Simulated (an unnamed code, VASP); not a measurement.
# BPO4: VASP beside the unnamed code, part 2 of 2

One calculation is typed for both programs; each brings its own data sets. How far apart do they land? The two relaxations start from unlike cells of this crystal (the structure described is the unnamed code's start), so only their ends are compared.

VASP 6.6.1 and the unnamed code.

So far: The structure; VASP: relaxation of cell and atoms, PBE.

**3. The unnamed code: relaxation of cell and atoms, PBE**

Level of this step: the unnamed code beside VASP: Kohn-Sham DFT, plane waves, PBE (unnamed code).

The unnamed code runs on its default PAW (the set named soft_2) files.

Its own start cell and the same functional, mesh and smearing now go to the unnamed code, which takes its cutoff from its data sets.

input.yaml

```yaml
crystal:
  lattice:
    - [4.4605, 0.0, 0.0]
    - [-2.23025, 3.8629063136, 0.0]
    - [0.0, 0.0, 9.9]
  atoms:
    - { symbol: B, position: [0.4638, 0.0, 0.3333333333] }
    - { symbol: B, position: [0.0, 0.4638, 0.6666666667] }
    - { symbol: B, position: [0.5362, 0.5362, 0.0] }
    - { symbol: P, position: [0.4639, 0.0, 0.8333333333] }
    - { symbol: P, position: [0.0, 0.4639, 0.1666666667] }
    - { symbol: P, position: [0.5361, 0.5361, 0.5] }
    - { symbol: O, position: [0.4052, 0.282, 0.88939] }
    - { symbol: O, position: [0.718, 0.1232, 0.2227233333] }
    - { symbol: O, position: [0.8768, 0.5948, 0.5560566667] }
    - { symbol: O, position: [0.282, 0.4052, 0.11061] }
    - { symbol: O, position: [0.1232, 0.718, 0.7772766667] }
    - { symbol: O, position: [0.5948, 0.8768, 0.4439433333] }
    - { symbol: O, position: [0.4069, 0.2715, 0.3849] }
    - { symbol: O, position: [0.7285, 0.1354, 0.7182333333] }
    - { symbol: O, position: [0.8646, 0.5931, 0.0515666667] }
    - { symbol: O, position: [0.2715, 0.4069, 0.6151] }
    - { symbol: O, position: [0.1354, 0.7285, 0.2817666667] }
    - { symbol: O, position: [0.5931, 0.8646, 0.9484333333] }
kpoints:
  mp_grid: { grid: [6, 6, 2] }
hamiltonian:
  xc: pbe
scf:
  occupations: { method: gaussian, width: 0.02 }
output:
  forces: true
  stress: true
  eigenvalues: true
relax:
  adjacent_minimum: "off"
  f_tol: 0.005
  max_steps: 60
  cell: { stress_tol: 0.03 }
```

Command:

```console
dft run input.yaml --threads 8 --pin off --max-ram 32768MiB --backend cpu --events-out ev --progress --plain --runs-dir out
```

Numbers of over 12 decimals in the logs are rounded to 6 here.

The program printed:

```text
Engine: dft, aarch64-unknown-linux-gnu
Pseudopotentials: kind: paw
Pseudopotential: B, paw, valence charge 3, recommended cutoff 420 eV (normal), B.paw
Pseudopotential: P, paw, valence charge 5, recommended cutoff 420 eV (normal), P.paw
Pseudopotential: O, paw, valence charge 6, recommended cutoff 420 eV (normal), O.paw
Functional definition: PBE
  parameter kappa = 0.804
  parameter beta = 0.066725
  exchange = pbe_x(kappa = kappa, mu = beta*pi^2/3)
  correlation = pbe_c(beta = beta)
Crystal: 18 atoms, lattice volume = 170.582 Å³
Basis set: ecut = 420 eV, 3351 PW (Γ), exchange–correlation on 60×60×144 points (8 copies of the dense FFT grid, shifted against one another)
Bands: 66, of which v1, the nominal top of the filled ones, is band 48 counted from 1 (47 counted from 0)
Symmetry: 6 space group operations
Space group: P3121 (ITA 152), of the structure as read, at distance tolerance 5.5e-5 Å
k-points: 14 of 72 (time reversal used)
Non-local potential: B, projectors of the file, l = 0: 2, l = 1: 2, l = 2: 1
Non-local potential: P, projectors of the file, l = 0: 2, l = 1: 2, l = 2: 2
Non-local potential: O, projectors of the file, l = 0: 2, l = 1: 2, l = 2: 1
PAW form: soft (Blöchl's): semilocal exchange-correlation on the pseudo side does not see the compensation charge
PAW one-centre angular grid: B, 110 points (default); XC on 64 Gauss nodes
PAW one-centre angular grid: P, 110 points (default); XC on 64 Gauss nodes
PAW one-centre angular grid: O, 110 points (default); XC on 64 Gauss nodes
Initial density: superposition of atomic densities (neutral atoms: chi_scale 0, normalization atom), corrected by the library's trained network
Initial wavefunctions: pseudopotential atomic-orbital guess
Functional: x = pbe(κ = 0.804, μ = 0.219515), c = pbe(β = 0.066725)
SCF iter   1: F=—  HF=-9554.477909 eV  |F-HF|=—  |Δ(HF+E_count)|=         —  Δρ=2.47e-3  dr2=4.34e-3  ethr=1.77e-3  ⟨swp⟩=8.7  Hψ=4965  notcnv=0  defer=42
preconditioner: auto → Resta (q_TF=auto, 2.479 Å⁻¹)  ε∞=3.3  [insulator: Δε(μ)=7.477 eV  Ē_g=18.460 eV  σ=0.020 eV  W_gap=1.00  n_scr=36 (ndim 8)  ℏωp=27.9 eV  f_vac=0.043  D(μ)=0.00/eV (n_scr^D=0)  ε∞_Penn≈3.3]
SCF iter   2: F=—  HF=-9554.482129 eV  |F-HF|=—  |Δ(HF+E_count)|=   4.22e-3  Δρ=1.29e-3  dr2=1.51e-3  ethr=4.52e-6  ⟨swp⟩=3.1  Hψ=2070  notcnv=0  defer=158
SCF iter   3: F=—  HF=-9554.483271 eV  |F-HF|=—  |Δ(HF+E_count)|=   1.14e-3  Δρ=3.82e-4  dr2=1.51e-4  ethr=1.58e-6  ⟨swp⟩=2.0  Hψ=1273  notcnv=0  defer=158
SCF iter   4: F=—  HF=-9554.483379 eV  |F-HF|=—  |Δ(HF+E_count)|=   1.08e-4  Δρ=1.23e-4  dr2=2.14e-5  ethr=1.57e-7  ⟨swp⟩=2.7  Hψ=1623  notcnv=0  defer=158
SCF iter   5: F=—  HF=-9554.483366 eV  |F-HF|=—  |Δ(HF+E_count)|=   1.29e-5  Δρ=5.22e-5  dr2=4.28e-6  ethr=2.23e-8  ⟨swp⟩=2.0  Hψ=1273  notcnv=0  defer=158
SCF iter   6: F=—  HF=-9554.483366 eV  |F-HF|=—  |Δ(HF+E_count)|=   7.28e-7  Δρ=1.66e-5  dr2=3.51e-7  ethr=4.46e-9  ⟨swp⟩=2.4  Hψ=1380  notcnv=0  defer=158
SCF iter   7: F=-9554.483366 eV  HF=-9554.483366 eV  |F-HF|=3.31e-8  |Δ(HF+E_count)|=   1.35e-7  Δρ=6.50e-6  dr2=4.59e-8  ethr=1.04e-10  ⟨swp⟩=17.5  Hψ=5334  notcnv=0
SCF 1 converged in 7 iterations: F = -9554.483366 eV  dr2 = 4.59e-8
  greatest PAW one-centre occupation: 0.864 electrons in one spin orbital (limit 2), on the O atom at site 10 (counted from 0), in its partial waves of l = 0
relax step   1: F+E_penalty+E_count = -9554.48336591 eV  Δ(F+E_penalty+E_count) = +0.000e0 eV  max|allowed force component| = 9.129e-1 eV/Å  Δτ_max = 0.0000 Å  P = +9.760 GPa  Ω = 170.582 Å³  (7 SCF iters, dr2 threshold 1.00e-7 eV, accepted)
Crystal: 18 atoms, lattice volume = 174.867 Å³
Basis set: ecut = 420 eV, 3399 PW (Γ), exchange–correlation on 60×60×144 points (8 copies of the dense FFT grid, shifted against one another)
Initial density: handed on by an earlier stage of this run
Initial wavefunctions: those handed on with the density
iter 1 solved again at ethr=4.48e-5 eV; its pass at ethr=3.10e-3 eV (dr2=4.30e-2 eV) is discarded
SCF iter   1: F=—  HF=-9554.642258 eV  |F-HF|=—  |Δ(HF+E_count)|=         —  Δρ=5.54e-3  dr2=4.21e-2  ethr=4.48e-5  ⟨swp⟩=5.8  Hψ=4162  notcnv=0
preconditioner: auto → Resta (q_TF=auto, 2.469 Å⁻¹)  ε∞=3.3  [insulator: Δε(μ)=7.221 eV  Ē_g=18.185 eV  σ=0.020 eV  W_gap=1.00  n_scr=36 (ndim 8)  ℏωp=27.5 eV  f_vac=0.059  D(μ)=0.00/eV (n_scr^D=0)  ε∞_Penn≈3.3]
SCF iter   2: F=—  HF=-9554.630159 eV  |F-HF|=—  |Δ(HF+E_count)|=   1.21e-2  Δρ=2.18e-3  dr2=5.81e-3  ethr=4.39e-5  ⟨swp⟩=4.0  Hψ=1939  notcnv=0
SCF iter   3: F=—  HF=-9554.628899 eV  |F-HF|=—  |Δ(HF+E_count)|=   1.26e-3  Δρ=8.42e-4  dr2=1.10e-3  ethr=6.05e-6  ⟨swp⟩=2.6  Hψ=1671  notcnv=0
SCF iter   4: F=—  HF=-9554.628787 eV  |F-HF|=—  |Δ(HF+E_count)|=   1.12e-4  Δρ=1.50e-4  dr2=2.56e-5  ethr=1.14e-6  ⟨swp⟩=2.7  Hψ=1824  notcnv=0
[...]
iter 1 solved again at ethr=1.14e-6 eV; its pass at ethr=3.10e-3 eV (dr2=1.09e-3 eV) is discarded
SCF iter   1: F=—  HF=-9554.723701 eV  |F-HF|=—  |Δ(HF+E_count)|=         —  Δρ=4.29e-5  dr2=7.75e-8  ethr=1.14e-6  ⟨swp⟩=6.1  Hψ=7921  notcnv=0
eigensolver tolerance schedule: the retry pair's looser diagonalisation over-reported the residual by 14125.71 of it (diagonalisation noise at an unbounded share of the residual, at the tolerance the schedule requests for it); recorded, not acted on — ethr = c·dr2/N_el stays at c = 1.0e-1
SCF iter   2: F=—  HF=-9554.724011 eV  |F-HF|=—  |Δ(HF+E_count)|=   3.10e-4  Δρ=2.17e-5  dr2=1.98e-8  ethr=8.07e-11  ⟨swp⟩=4.7  Hψ=2423  notcnv=0
SCF iter   3: F=—  HF=-9554.724029 eV  |F-HF|=—  |Δ(HF+E_count)|=   1.79e-5  Δρ=2.74e-6  dr2=1.82e-9  ethr=2.06e-11  ⟨swp⟩=2.0  Hψ=1483  notcnv=0
SCF iter   4: F=—  HF=-9554.724029 eV  |F-HF|=—  |Δ(HF+E_count)|=   2.40e-7  Δρ=4.65e-7  dr2=1.56e-10  ethr=1.90e-12  ⟨swp⟩=2.0  Hψ=1541  notcnv=0
SCF iter   5: F=-9554.724029 eV  HF=-9554.724029 eV  |F-HF|=7.28e-12  |Δ(HF+E_count)|=   2.51e-9  Δρ=2.17e-7  dr2=4.21e-11  ethr=1.00e-12  ⟨swp⟩=8.1  Hψ=3625  notcnv=0
SCF 15 converged in 5 iterations: F = -9554.724029 eV  dr2 = 4.21e-11
  greatest PAW one-centre occupation: 0.862 electrons in one spin orbital (limit 2), on the O atom at site 8 (counted from 0), in its partial waves of l = 0
relax step  15: F+E_penalty+E_count = -9554.72402931 eV  Δ(F+E_penalty+E_count) = -3.606e-4 eV  max|allowed force component| = 3.262e-4 eV/Å  Δτ_max = 0.0000 Å  P = -0.000 GPa  Ω = 179.939 Å³  stress off target by 4.67e-3 GPa  SCF on the basis re-selected at this cell (its energy is not comparable with the rows above)  (5 SCF iters)
basis re-selected at this cell: Δ(F+E_penalty+E_count) = -3.606e-4 eV, ΔP = +0.001 GPa vs the last step (what re-selecting the basis moved, of the pressure what is left beyond the Pulay correction that the steps carried, after the strain that the cell walked since its last selection, with what the two solves' SCF thresholds leave and, on support functions, any second-order correction that the steps lacked; it is no m [...]
SCF converged after 5 iterations
Free energy (F): -9554.724029 eV
Harris-Foulkes:  -9554.724029 eV  (|F-HF|=7.28e-12)
Internal energy: -9554.724029 eV  (E = F + TS)
E sigma→0 (E₀):  -9554.724029 eV
Fermi energy:    7.492603 eV
--- Per-component energies (eV) ---
  E_band       = -357.597121
  E_kinetic    = 2514.469315
  E_local      = -5446.150091  (includes V_loc(G=0)·N_el)
  E_nonlocal   = 700.616524
  E_hartree    = 1888.155084
  E_xc         = -1169.347793
  E_vxc        = -1430.980669  (∫ρ·V_xc dr)
  E_paw        = -3851.026121  (= ΣΔE_a)
  E_vpaw       = -471.893435  (= ΣTr[D̂ρ^β])
  E_aug_tail   = 0.030690  (compensation charges beyond the density's cutoff)
  E_ewald      = -4191.471638
  E_smearing   = -0.000000  (= −TS)
  E_closure    = 0.000000  (closes the sum)
  Σ components = -9554.724029   (vs F -9554.724029, Δ=0.00e0)
--- Forces (eV/Å), atoms counted from 1 ---
  atom   1  B     -0.00030482    -0.00000000    -0.00000000
  atom   2  B      0.00015241    -0.00026398     0.00000000
  atom   3  B      0.00015241     0.00026398    -0.00000000
  atom   4  P     -0.00032621    -0.00000000    -0.00000000
  atom   5  P      0.00016310    -0.00028251    -0.00000000
  atom   6  P      0.00016310     0.00028251     0.00000000
  atom   7  O     -0.00008870    -0.00008654     0.00005041
  atom   8  O      0.00011929    -0.00003355     0.00005041
  atom   9  O     -0.00003059     0.00012008     0.00005041
  atom  10  O     -0.00003059    -0.00012008    -0.00005041
  atom  11  O     -0.00008870     0.00008654    -0.00005041
  atom  12  O      0.00011929     0.00003355    -0.00005041
  atom  13  O      0.00024077    -0.00011596     0.00001822
  atom  14  O     -0.00001996     0.00026649     0.00001822
  atom  15  O     -0.00022081    -0.00015053     0.00001822
  atom  16  O     -0.00022081     0.00015053    -0.00001822
  atom  17  O      0.00024077     0.00011596    -0.00001822
  atom  18  O     -0.00001996    -0.00026649    -0.00001822
  max |Σ_I F_I| component: 7.67e-17 eV/Å
--- Stress (GPa, compression-positive) ---
        0.001674      -0.000000      -0.000000
       -0.000000       0.001674       0.000000
       -0.000000       0.000000      -0.004672
  P = ⅓ Tr σ = -0.0004 GPa (-0.004 kbar)
--- Band table (eV; the first three rows and the last of 14) ---
  k-point 0: bands = [... 44 lower, 3.5579, 3.6222, 3.6222, 3.8606, 10.9876, 11.9399, 12.2760, 12.2760, ... 14 higher]
  k-point 1: bands = [... 44 lower, 3.7175, 3.7175, 3.8031, 3.8105, 11.5707, 11.5707, 12.0446, 12.3426, ... 14 higher]
  k-point 2: bands = [... 44 lower, 3.4809, 3.6683, 3.7119, 3.8397, 11.4117, 12.1033, 12.2655, 12.3350, ... 14 higher]
  k-point 13: bands = [... 44 lower, 3.4112, 3.4467, 3.7536, 3.7536, 12.4820, 12.4820, 13.1311, 13.1326, ... 14 higher]
--- Relaxed structure (12 steps of the walk, 11 accepted, 3 SCFs on fresh bases) ---
  F+E_penalty+E_count = -9554.72402931 eV   max|allowed force component| = 3.262e-4 eV/Å   (the final SCF, on the basis selected at the relaxed cell)
  cell:  # Å, volume = 179.9387 Å³
    - [4.545704, 0, 1.9888740108836375e-17]
    - [-2.272852, 3.936695, -9.944370054418188e-18]
    - [4.414270307745385e-17, 0, 10.055226]
  atoms:
    - { symbol: B, position: [0.469946, 0, 0.333333] }
    - { symbol: B, position: [1.0454839399192892e-16, 0.469946, 0.666667] }
    - { symbol: B, position: [0.530054, 0.530054, -1.6711621036915608e-19] }
    - { symbol: P, position: [0.468742, 0, 0.833333] }
    - { symbol: P, position: [-1.6184771176466825e-18, 0.468742, 0.166667] }
    - { symbol: P, position: [0.531258, 0.531258, 0.5] }
    - { symbol: O, position: [0.405285, 0.276028, 0.892246] }
    - { symbol: O, position: [0.723972, 0.129257, 0.225579] }
    - { symbol: O, position: [0.870743, 0.594715, 0.558912] }
    - { symbol: O, position: [0.276028, 0.405285, 0.107754] }
    - { symbol: O, position: [0.129257, 0.723972, 0.774421] }
    - { symbol: O, position: [0.594715, 0.870743, 0.441088] }
    - { symbol: O, position: [0.407393, 0.264761, 0.387332] }
    - { symbol: O, position: [0.735239, 0.142632, 0.720666] }
    - { symbol: O, position: [0.857368, 0.592607, 0.053999] }
    - { symbol: O, position: [0.264761, 0.407393, 0.612668] }
    - { symbol: O, position: [0.142632, 0.735239, 0.279334] }
    - { symbol: O, position: [0.592607, 0.857368, 0.946001] }
```

Elapsed: 51 s, on 8 threads of Arm Neoverse V1, shared host; peak memory 0.81 GiB.

**4. Differences**

Known differences besides the potentials themselves: the cutoff is 420 eV in the unnamed code and 600 eV in VASP; the unnamed code adds a Pulay correction to the stress that steers its cell, VASP none. Total energies have different zeros and are not compared.

The two programs side by side:

| quantity | unnamed code | VASP | difference |
| --- | --- | --- | --- |
| volume (Å³) | 179.94 | 179.42 | +0.29 % |
| edge a after relaxation, in the typed setting (Å) | 4.546 | 4.541 | +0.09 % |
| edge c after relaxation, in the typed setting (Å) | 10.055 | 10.045 | +0.10 % |

**5. Summary of results**

```json
{
 "difference in volume (relaxation of cell and atoms, PBE)": "0.29 %"
}
```

What this shows: The difference in volume is 0.29 % (relaxation of cell and atoms, PBE), within the 1.2 % picked in this series as the mark of a large difference, as far as the stopping tolerances let one tell. 2 further pairs of this series are not shown here. How closely two codes agree says nothing of how well the functional describes the real material.

[Lines on the potential files, build, host, timing and source positions are cut from VASP's logs without a mark.]

[Logs are printed without paths, hosts, clocks, repeated set-up lines and the standing remarks that a program may print on its own settings, such as how far it seeks lower states.]

[Hosts, paths, dates, database ids (printed as entryN), source tags and the programs' standing remarks are cut or masked in the printed files.]

[VASP runs that did not converge can be left out without a line of their own.]
